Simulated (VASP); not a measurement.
# VASP on Y3B: levels and jobs varied, part 4 of 6

How do the results for Y3B move with the method? The cell is invented: it takes the structure of a Materials Project entry for GdY3 (space group 221 there), with some of its atoms replaced by other elements, volume scaled by an estimate. It may not be a known or stable phase.

VASP 6.6.1, plane waves and PAW; the level of theory is named at each step.

Still holding for the runs below: The k-mesh is coarse for a metal.

So far, bulk modulus (GPa): step 13 (fit for BLYP) 51.4.

**14. Full relaxation (optB88-vdW, through ASE)**

This step: optB88-vdW, spin-polarised from a ferrimagnetic start; plane waves and PAW (Y_sv, B); invented cell (VASP 6.6.1).

Properties are meant for the cell that this level of theory prefers, so cell and atoms are relaxed first (ISIF = 3) until forces and stress are small; EDIFFG sets the threshold. optB88-vdW pairs nonlocal correlation with a B88-type exchange refitted to the binding of molecular dimers. LUSE_VDW switches on a nonlocal correlation term for dispersion.

File run.py:

```python
import numpy as np
from ase.calculators.vasp import Vasp
from ase.io import read

atoms = read('Y3B.cif')

calc = Vasp(
    pp='PBE',
    prec='Accurate',
    encut=420,
    ediff=1e-06,
    nelm=100,
    ismear=0,
    sigma=0.05,
    lreal=False,
    algo='Normal',
    gga='BO',
    aggac=0.0,
    luse_vdw=True,
    param1=0.1833333333,
    param2=0.22,
    lasph=True,
    nbands=26,
    ispin=2,
    lmaxmix=4,
    lorbit=11,
    lwave=False,
    lcharg=False,
    kpar=2,
    ibrion=2,
    nsw=60,
    isif=3,
    ediffg=-0.01,
    pp_version='64',
    setups={'Y': '_sv', 'B': ''},
    kpts=(5, 5, 5),
    gamma=True,
    txt='vasp.out',
    magmom=[0.5, -0.5, 0.5, 0.0],
)
atoms.calc = calc

print("energy (eV):", round(atoms.get_potential_energy(), 6))
print("Fermi level (eV):", round(calc.get_fermi_level(), 4))
print("forces (eV/A):")
print(np.round(atoms.get_forces(), 4))
print("stress (GPa, Voigt, tension positive):", np.round(atoms.get_stress() * 160.21766, 3))
print("magnetic moment (muB):", round(atoms.get_magnetic_moment(), 3))
print("cell (A, degrees):", np.round(atoms.cell.cellpar(), 4))
print("volume (A^3):", round(atoms.get_volume(), 4))
print("positions:")
print(np.round(atoms.get_scaled_positions(), 5))
```

File Y3B.cif:

```cif
data_Y3B
_cell_length_a 4.49416422
_cell_length_b 4.49416422
_cell_length_c 4.49416422
_cell_angle_alpha 90.00000000
_cell_angle_beta 90.00000000
_cell_angle_gamma 90.00000000
_space_group_name_H-M_alt 'P1'
_space_group_name_Hall 'P 1'
_space_group_IT_number 1
loop_
_space_group_symop_operation_xyz
'x,y,z'
loop_
_atom_site_label
_atom_site_type_symbol
_atom_site_symmetry_multiplicity
_atom_site_Wyckoff_symbol
_atom_site_fract_x
_atom_site_fract_y
_atom_site_fract_z
_atom_site_occupancy
Y1 Y 1 a 0.5000000000 0.0000000000 0.5000000000 1
Y2 Y 1 a 0.0000000000 0.5000000000 0.5000000000 1
Y3 Y 1 a 0.5000000000 0.5000000000 0.0000000000 1
B1 B 1 a 0.0000000000 0.0000000000 0.0000000000 1
```

Potentials, in the order of the species: Y_sv and B (PBE family, release 64).

Run with:

```console
$ export ASE_VASP_COMMAND="mpirun -np 2 vasp_std"
$ python run.py
```

The log of the run:

```text
energy (eV): -15.982952
Fermi level (eV): 4.0085
forces (eV/A):
[[ 0.  0.  0.]
 [-0. -0.  0.]
 [-0. -0.  0.]
 [-0. -0.  0.]]
stress (GPa, Voigt, tension positive): [-0.003 -0.003 -0.003  0.     0.    -0.   ]
magnetic moment (muB): 0.0
cell (A, degrees): [ 4.4662  4.4662  4.4662 90.     90.     90.    ]
volume (A^3): 89.0861
positions:
[[0.5 0.  0.5]
 [0.  0.5 0.5]
 [0.5 0.5 0. ]
 [0.  0.  0. ]]
```

Wall time 1.8 min (2 MPI ranks of Intel Xeon 6975P-C (Granite Rapids), shared host); peak memory 0.82 GiB; 3.4 min of CPU time.

ASE turned this into the INCAR:

```
AGGAC = 0.000000
ENCUT = 420.000000
PARAM1 = 0.183333
PARAM2 = 0.220000
SIGMA = 0.050000
EDIFF = 1.00e-06
EDIFFG = -1.00e-02
ALGO = Normal
GGA = BO
PREC = Accurate
IBRION = 2
ISIF = 3
ISMEAR = 0
ISPIN = 2
KPAR = 2
LMAXMIX = 4
LORBIT = 11
NBANDS = 26
NELM = 100
NSW = 60
MAGMOM = 1*0.5000 1*-0.5000 1*0.5000 1*0.0000
LASPH = .TRUE.
LCHARG = .FALSE.
LUSE_VDW = .TRUE.
LWAVE = .FALSE.
LREAL = .FALSE.
```

ASE turned this into the KPOINTS:

```
KPOINTS created by Atomic Simulation Environment
0
Gamma
5 5 5
0 0 0
```

vasp.out:

```text
[banner, memory and clock lines left out]
running    2 mpi-ranks, on    1 nodes
 distrk:  each k-point on    1 cores,    2 groups
 distr:  one band on    1 cores,    1 groups

 POSCAR found type information on POSCAR Y B
 POSCAR found :  2 types and       4 ions
|                                                                             |
|               ----> ADVICE to this user running VASP <----                  |
|                                                                             |
|     You have switched on vdW-DFT.                                           |
|     This routine was written and supplied by Jiri Klimes. We recommend      |
|     that you carefully read and cite the following publications:            |
|       J. Klimes, D.R. Bowler, A. Michelides                                 |
|          J. Phys.: Cond Matt. 22 022201 (2010)                              |
|       J. Klimes, D.R. Bowler, A. Michelides                                 |
|          Phys. Rev. B. 83, 195131 (2011)                                    |
|     and references therein.                                                 |
|                                                                             |

 [... a notice as in an earlier step ...]

 LDA part: xc-table for (Slater+PW92), standard interpolation
 POSCAR, INCAR and KPOINTS ok, starting setup
 FFT: planning ... GRIDC
 FFT: planning ... GRID_SOFT
 FFT: planning ... GRID
 WAVECAR not read
 entering main loop
       N       E                     dE             d eps       ncg     rms          rms(c)
DAV:   1     0.161903437382E+03    0.16190E+03   -0.16134E+04  1872   0.115E+03
DAV:   2    -0.148627772662E+01   -0.16339E+03   -0.15891E+03  2178   0.284E+02
DAV:   3    -0.168659032377E+02   -0.15380E+02   -0.15038E+02  3416   0.508E+01
DAV:   4    -0.174879309587E+02   -0.62203E+00   -0.61858E+00  2560   0.110E+01
DAV:   5    -0.175021540682E+02   -0.14223E-01   -0.14216E-01  2902   0.156E+00    0.380E+01
DAV:   6    -0.159994733835E+02    0.15027E+01   -0.10507E+01  2396   0.935E+00    0.285E+01
DAV:   7    -0.159510807779E+02    0.48393E-01   -0.15341E+00  2786   0.445E+00    0.128E+01
DAV:   8    -0.159823399158E+02   -0.31259E-01   -0.15447E-01  2584   0.214E+00    0.245E+00
DAV:   9    -0.159796887515E+02    0.26512E-02   -0.33285E-02  2768   0.703E-01    0.107E+00
DAV:  10    -0.159783230398E+02    0.13657E-02   -0.94958E-03  2478   0.559E-01    0.284E-01
DAV:  11    -0.159781821585E+02    0.14088E-03   -0.18556E-03  2736   0.217E-01    0.928E-02
DAV:  12    -0.159781513312E+02    0.30827E-04   -0.67762E-04  2782   0.932E-02    0.539E-02
DAV:  13    -0.159781348860E+02    0.16445E-04   -0.74408E-05  2774   0.374E-02    0.157E-02
DAV:  14    -0.159781338742E+02    0.10118E-05   -0.13551E-05  2508   0.142E-02    0.724E-03
DAV:  15    -0.159781347377E+02   -0.86351E-06   -0.10742E-06  1538   0.599E-03
   1 F= -.15978135E+02 E0= -.15977107E+02  d E =-.159781E+02  mag=     0.0001
 curvature:   0.00 expect dE= 0.000E+00 dE for cont linesearch  0.000E+00
 trial: gam= 0.00000 g(F)=  0.000E+00 g(S)=  0.130E-01 ort = 0.000E+00 (trialstep = 0.100E+01)
 search vector abs. value=  0.130E-01
 bond charge predicted
       N       E                     dE             d eps       ncg     rms          rms(c)
DAV:   1    -0.161105554493E+02   -0.13242E+00   -0.24886E+00  2746   0.852E+00    0.281E+00
DAV:   2    -0.160006919775E+02    0.10986E+00   -0.34476E-01  2478   0.308E+00    0.125E+00
DAV:   3    -0.159744266649E+02    0.26265E-01   -0.14865E-01  2698   0.161E+00    0.573E-01
DAV:   4    -0.159789188450E+02   -0.44922E-02   -0.15726E-02  2668   0.410E-01    0.570E-01
DAV:   5    -0.159812796442E+02   -0.23608E-02   -0.19732E-03  2958   0.149E-01    0.288E-01
DAV:   6    -0.159831850683E+02   -0.19054E-02   -0.25986E-03  3194   0.151E-01    0.101E-01
DAV:   7    -0.159835498320E+02   -0.36476E-03   -0.43288E-04  2896   0.813E-02    0.357E-02
DAV:   8    -0.159835973125E+02   -0.47481E-04   -0.11190E-04  3048   0.343E-02    0.132E-02
DAV:   9    -0.159835993344E+02   -0.20220E-05   -0.52185E-06  2398   0.800E-03    0.961E-03
DAV:  10    -0.159836005409E+02   -0.12065E-05   -0.17790E-06  2052   0.708E-03    0.398E-03
DAV:  11    -0.159836005965E+02   -0.55580E-07   -0.33763E-07  1166   0.256E-03
   2 F= -.15983601E+02 E0= -.15982821E+02  d E =-.546586E-02  mag=    -0.0000
 trial-energy change:   -0.005466  1 .order   -0.005458   -0.013045    0.002129
 step:   0.8597(harm=  0.8597)  dis= 0.00000  next Energy=   -15.983742 (dE=-0.561E-02)
 bond charge predicted
       N       E                     dE             d eps       ncg     rms          rms(c)
DAV:   1    -0.159862727425E+02   -0.26722E-02   -0.49064E-02  2756   0.119E+00    0.400E-01
DAV:   2    -0.159840943117E+02    0.21784E-02   -0.71136E-03  2464   0.442E-01    0.180E-01
DAV:   3    -0.159835760767E+02    0.51824E-03   -0.30442E-03  2740   0.228E-01    0.833E-02
DAV:   4    -0.159836656274E+02   -0.89551E-04   -0.27953E-04  2788   0.575E-02    0.812E-02
DAV:   5    -0.159837253125E+02   -0.59685E-04   -0.57103E-05  3036   0.251E-02    0.293E-02
DAV:   6    -0.159837520121E+02   -0.26700E-04   -0.45518E-05  3274   0.200E-02    0.126E-02
DAV:   7    -0.159837560629E+02   -0.40508E-05   -0.30042E-06  2302   0.760E-03    0.815E-03
DAV:   8    -0.159837581691E+02   -0.21063E-05   -0.47986E-06  2528   0.756E-03    0.878E-04
DAV:   9    -0.159837582098E+02   -0.40654E-07   -0.29350E-07  1090   0.258E-03
   3 F= -.15983758E+02 E0= -.15982952E+02  d E =-.562347E-02  mag=    -0.0000
 curvature:  -0.43 expect dE=-0.371E-07 dE for cont linesearch -0.371E-07
 trial: gam= 0.00000 g(F)=  0.787E-64 g(S)=  0.862E-07 ort =-0.335E-04 (trialstep = 0.972E+00)
 search vector abs. value=  0.863E-07
 reached required accuracy - stopping structural energy minimisation
```

Parts of OUTCAR (step 14):

```text
   k-points           NKPTS =     18   k-points in BZ     NKDIM =     18   number of bands    NBANDS=     26

   NELECT =      36.0000    total number of electrons

 E-fermi :   4.0085

 spin component 1
 k-point     1 :       0.0000    0.0000    0.0000
  band No.  band energies     occupation
    ...
     15       3.0093      1.00000
     16       3.0093      1.00000
     17       3.1449      1.00000
     18       3.1449      1.00000
     19       3.1449      1.00000
     20       4.5562      0.00000
     21       4.5562      0.00000
     22       4.5562      0.00000
     23       6.8791      0.00000
     24       7.7064      0.00000
    ...

 k-point     2 :       0.2000    0.0000    0.0000
  band No.  band energies     occupation
    ...
     15       2.3322      1.00000
     16       3.1300      1.00000
     17       3.1300      1.00000
     18       3.2903      1.00000
     19       3.4575      1.00000
     20       4.6595      0.00000
     21       4.6595      0.00000
     22       4.7370      0.00000
     23       7.2525      0.00000
     24       7.6261      0.00000
    ...

Total vdW correction in eV:      4.7239593

  Total        0.0015584      0.0015360      0.0015360     -0.0000000      0.0000000     -0.0000000
  in kB        0.0280273      0.0276238      0.0276238     -0.0000000      0.0000000     -0.0000000
  external PRESSURE =       0.0277583 kB  Pullay stress =       0.0000000 kB

 POSITION                                       TOTAL-FORCE (eV/Angst)
 -----------------------------------------------------------------------------------
      2.23309      0.00000      2.23309         0.000000      0.000000      0.000000
      0.00000      2.23309      2.23309        -0.000000     -0.000000      0.000000
      2.23309      2.23309      0.00000        -0.000000     -0.000000      0.000000
      0.00000      0.00000      0.00000        -0.000000     -0.000000      0.000000
 -----------------------------------------------------------------------------------
    total drift:                                0.000000      0.000000     -0.000000

  FREE ENERGIE OF THE ION-ELECTRON SYSTEM (eV)
  ---------------------------------------------------
  free  energy   TOTEN  =       -15.9837582098 eV

  energy  without entropy=      -15.9821451575  energy(sigma->0) =      -15.98295168

Total vdW correction in eV:      4.7239613

 magnetization (x)
# of ion       s       p       d       f       tot
--------------------------------------------------
    1       -0.000  -0.000   0.000  -0.000  -0.000
    2       -0.000   0.000   0.000   0.000  -0.000
    3       -0.000  -0.000   0.000  -0.000  -0.000
    4        0.000   0.000   0.000   0.000   0.000
--------------------------------------------------
tot         -0.000   0.000   0.000  -0.000  -0.000

[... 5 parts as in an earlier step ...]

[... 14 further parts left out ...]
```

CONTCAR:

```
Y  B
   1.00000000000000
     4.4661832084177320    0.0000000000000000    0.0000000000000000
     0.0000000000000000    4.4661850215493129   -0.0000000000000000
     0.0000000000000000    0.0000000000000000    4.4661850215493129
  Y               B
     3     1
Direct
     0.5000000000000000    0.0000000000000000    0.5000000000000000
     0.0000000000000000    0.5000000000000000    0.5000000000000000
     0.5000000000000000    0.5000000000000000    0.0000000000000000
     0.0000000000000000    0.0000000000000000    0.0000000000000000
```

The run keeps the 16 symmetry operations of its start, so it cannot find a distortion of lower symmetry.

The steps of the relaxation:

```
step  energy less that of the first step (eV)  largest force (eV/Å)  pressure (GPa)  volume (Å³)
   1                                   0.0000                0.0000           -1.06        90.77
   2                                  -0.0055                0.0000            0.18        88.81
   3                                  -0.0056                0.0000            0.00        89.09
```

```
conventional cell, symmetrised  before  after  change
                         a (Å)   4.494  4.466  -0.6 %
                         b (Å)   4.494  4.466  -0.6 %
                         c (Å)   4.494  4.466  -0.6 %
              volume (Å³/atom)   22.69  22.27  -1.9 %
```

The relaxed structure:

```xyz
4
Lattice="4.4662 0.0000 0.0000 0.0000 4.4662 0.0000 0.0000 0.0000 4.4662" Properties=species:S:1:pos:R:3 pbc="T T T"
Y     2.2331    0.0000    2.2331
Y     0.0000    2.2331    2.2331
Y     2.2331    2.2331    0.0000
B     0.0000    0.0000    0.0000
```

Numbers from this step:

```
irreducible k-points            : 18
symmetry operations             : 16
free energy (TOTEN)             : -15.98 eV
energy at zero smearing         : -15.98 eV
Fermi energy                    : 4.008 eV
pressure                        : 0.002776 GPa
SCF cycles over all ionic steps : 35
```

It ends with forces that vanish by symmetry and a pressure of 0.00 GPa.

(Part 4 of 6 ends here.)

[Lines on the potential files, build, host, timing and source positions are cut from VASP's logs without a mark.]

[Logs are printed without paths, hosts, clocks, repeated set-up lines and the standing remarks that a program may print on its own settings, such as how far it seeks lower states.]

[Hosts, paths, dates, database ids (printed as entryN), source tags and the programs' standing remarks are cut or masked in the printed files.]

[A measured line is paired with the nearest computed mode of its activity, which favours agreement.]

[In band tables of VASP the shares of atoms and orbitals are scaled to a sum of 1 inside the atoms' spheres.]
